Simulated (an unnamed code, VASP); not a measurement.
# Ta2O5: VASP beside the unnamed code, part 2 of 2

Aim: how closely do two programs agree when they are given the same cell, functional and k mesh? The cell is taken from a series of runs on this material, whose earlier steps may have relaxed, scaled, displaced or heated it; both programs get it as it stands.

VASP 6.6.1 and the unnamed code.

So far. Step 2 (VASP: single point, LDA): The run ends at a pressure of -1.51 GPa, with forces up to 0.036 eV/Å.

## Step 5: VASP: single point, PBE

Level of this step: PBE; plane waves and PAW (Ta_pv, O) (VASP).

A single point takes one fixed geometry, so differences don't come from the geometry; what else differs is listed under the comparison.

INCAR reads:

```
SYSTEM = Ta2O5
PREC = Accurate
ENCUT = 520
EDIFF = 1E-06
NELM = 120
ISMEAR = 0
SIGMA = 0.01
LREAL = .FALSE.
ALGO = Normal
GGA = PE
NBANDS = 33
LASPH = .TRUE.
LORBIT = 11
LWAVE = .FALSE.
LCHARG = .FALSE.
ISIF = 2
GGA_COMPAT = .FALSE.
EFERMI = MIDGAP
KPAR = 2
```

POSCAR reads:

```
Ta2O5
1.0
    3.6770000000      0.0000000000      0.0000000000
    0.0000000000      3.8970000000      0.0000000000
    0.0000000000      0.0000000000      6.2170000000
Ta O
2 5
Direct
    0.5000000000      0.0000000000      0.5000000000
    0.0000000000      0.0000000000      0.0000000000
    0.0000000000      0.0000000000      0.3190000000
    0.0000000000      0.0000000000      0.6810000000
    0.5000000000      0.5000000000      0.5000000000
    0.5000000000      0.0000000000      0.0000000000
    0.0000000000      0.5000000000      0.0000000000
```

KPOINTS reads:

```
Automatic mesh
0
Gamma
6 6 4
0 0 0
```

The projector-augmented-wave data sets are Ta_pv and O (PBE family, release 64).

Launch:

```sh
mpirun -np 2 vasp_std
```

Numbers of over 12 decimals in the logs are rounded to 6 here.

The log of the run:

```text
[banner, memory and clock lines left out]
running    2 mpi-ranks, on    1 nodes
[...]
LDA part: xc-table for (Slater+PW92), standard interpolation
 POSCAR, INCAR and KPOINTS ok, starting setup
[...]
entering main loop
       N       E                     dE             d eps       ncg     rms          rms(c)
DAV:   1     0.472330037387E+03    0.47233E+03   -0.29513E+04  3168   0.158E+03
DAV:   2    -0.512078796785E+02   -0.52354E+03   -0.51030E+03  3978   0.437E+02
DAV:   3    -0.817769124541E+02   -0.30569E+02   -0.30455E+02  3910   0.110E+02
DAV:   4    -0.821457098679E+02   -0.36880E+00   -0.36840E+00  3773   0.134E+01
[...]
DAV:  13    -0.658415918338E+02   -0.35789E-05   -0.52465E-05  3862   0.522E-02    0.226E-02
DAV:  14    -0.658415979400E+02   -0.61062E-05   -0.16515E-05  3814   0.260E-02    0.442E-03
DAV:  15    -0.658415981263E+02   -0.18626E-06   -0.18600E-06  2921   0.885E-03
   1 F= -.65841598E+02 E0= -.65841598E+02  d E =-.429484E-32
```

OUTCAR, selected parts (step 5):

```text
  Total        5.7282132      0.1325407      9.8730033     -0.0000000      0.0000000      0.0000000
  in kB      103.0207839      2.3837184    177.5640175     -0.0000000      0.0000000      0.0000000
  external PRESSURE =      94.3228399 kB  Pullay stress =       0.0000000 kB

 POSITION                                       TOTAL-FORCE (eV/Angst)
 -----------------------------------------------------------------------------------
      1.83850      0.00000      3.10850         0.000000      0.000000      0.000000
      0.00000      0.00000      0.00000         0.000000      0.000000      0.000000
      0.00000      0.00000      1.98322         0.000000      0.000000      0.887375
      0.00000      0.00000      4.23378        -0.000000      0.000000     -0.887375
      1.83850      1.94850      3.10850         0.000000      0.000000      0.000000
      1.83850      0.00000      0.00000         0.000000      0.000000      0.000000
      0.00000      1.94850      0.00000         0.000000      0.000000      0.000000
 -----------------------------------------------------------------------------------
    total drift:                                0.000000      0.000000      0.000000

  FREE ENERGIE OF THE ION-ELECTRON SYSTEM (eV)
  ---------------------------------------------------
  free  energy   TOTEN  =       -65.8415981263 eV

  energy  without entropy=      -65.8415981263  energy(sigma->0) =      -65.84159813

[... 2 parts as in an earlier step ...]

[... 1 further part left out ...]
[key lines of the parts left out:]
E-fermi :   2.7440
```

The run ends at a pressure of 9.43 GPa, with forces up to 0.89 eV/Å.

## Step 6: unnamed code: single point, PBE

The same cell, functional and mesh now go to the unnamed code, which takes its cutoff from its data sets.

The cell is taken from a series of runs on this material, whose earlier steps may have relaxed, scaled, displaced or heated it; both programs get it as it stands.

input.yaml reads:

```yaml
crystal:
  lattice:
    - [3.677, 0.0, 0.0]
    - [0.0, 3.897, 0.0]
    - [0.0, 0.0, 6.217]
  atoms:
    - { symbol: Ta, position: [0.5, 0.0, 0.5] }
    - { symbol: Ta, position: [0.0, 0.0, 0.0] }
    - { symbol: O, position: [0.0, 0.0, 0.319] }
    - { symbol: O, position: [0.0, 0.0, 0.681] }
    - { symbol: O, position: [0.5, 0.5, 0.5] }
    - { symbol: O, position: [0.5, 0.0, 0.0] }
    - { symbol: O, position: [0.0, 0.5, 0.0] }
kpoints:
  mp_grid: { grid: [6, 6, 4] }
hamiltonian:
  xc: pbe
scf:
  occupations: { method: fixed }
  n_extra_bands: 61
output:
  optics: { e_range: [0, 25], de: 0.1, sigma: 0.2 }
```

Launch:

```sh
dft run input.yaml --threads 3 --pin off --max-ram 64512MiB --backend cuda --devices 1 --max-vram 24GiB --events-out ev --progress --plain --runs-dir out
```

The log of the run:

```text
[...]
GPUs: using 1 of 1 available (devices: 1).
[...]
GPU FFT provider: cuFFT
GPU libraries: cuBLAS 13.8.2, cuFFT 12.4.0, cuSOLVER 12.3.4
Crystal: 7 atoms, lattice volume = 89.085 Å³
Basis set: ecut = 420 eV, 1749 PW (Γ)
Bands: 89, of which v1, the nominal top of the filled ones, is band 28 counted from 1 (27 counted from 0)
Symmetry: 8 space group operations
[...]
k-points: 48 of 144
[...]
--- Band table (eV; the first three rows and the last of 48) ---
  k-point 0: bands = [... 24 lower, 7.6715, 8.3483, 8.4292, 8.6194, 9.6112, 10.0305, 10.3872, 11.4704, ... 57 higher]
  k-point 1: bands = [... 24 lower, 7.2584, 8.0914, 8.4157, 8.6175, 10.0385, 10.0565, 10.5241, 11.6622, ... 57 higher]
  k-point 2: bands = [... 24 lower, 7.2126, 7.9966, 8.4036, 8.6153, 10.0465, 10.5005, 10.6795, 11.6486, ... 57 higher]
  k-point 47: bands = [... 24 lower, 6.0373, 6.6882, 8.3337, 9.2582, 10.1693, 12.4111, 12.5828, 13.3953, ... 57 higher]
[key lines of the parts left out:]
SCF converged after 12 iterations
Free energy (F): -22706.733216 eV
Fermi energy:    9.258166 eV
```

Elapsed: 84 s, on 1 × NVIDIA H100 80GB HBM3 (shared by up to 3 runs) with 3 threads of AMD EPYC 7R13 (Zen 3), shared host.

## Step 7: Side by side

What differs besides the data sets and the points named for the pairs above, as far as they apply: the data sets hold 56 valence electrons in the unnamed code (on its default PAW (the set named soft_2) files) and 52 in VASP. Total energies have different zeros and are not compared.

Compared:

| quantity | unnamed code | VASP | difference |
| --- | --- | --- | --- |
| gap on the k mesh (eV) | 0.210 | 0.162 | +0.048 |

A gap on the mesh is an upper bound, since the band edges may lie between its points; neither run holds spin-orbit coupling, which can move the band edges of a compound of Ta.

## Step 8: Results

```
difference in gap on the k mesh (single point, LDA) : 0.051 eV
difference in gap on the k mesh (single point, PBE) : 0.048 eV
```

In words: The difference in gap on the k mesh is 0.051 eV (single point, LDA), within the 0.08 eV picked in this series as the mark of a large difference. The data sets hold unlike numbers of valence electrons (56 in the unnamed code and 52 in VASP), so part of the differences may come from the potentials. How closely two codes agree says nothing of how well the functional describes the real material.

[Lines on the potential files, build, host, timing and source positions are cut from VASP's logs without a mark.]

[Logs are printed without paths, hosts, clocks, repeated set-up lines and the standing remarks that a program may print on its own settings, such as how far it seeks lower states.]

[Hosts, paths, dates, database ids (printed as entryN), source tags and the programs' standing remarks are cut or masked in the printed files.]

[VASP runs that did not converge can be left out without a line of their own.]
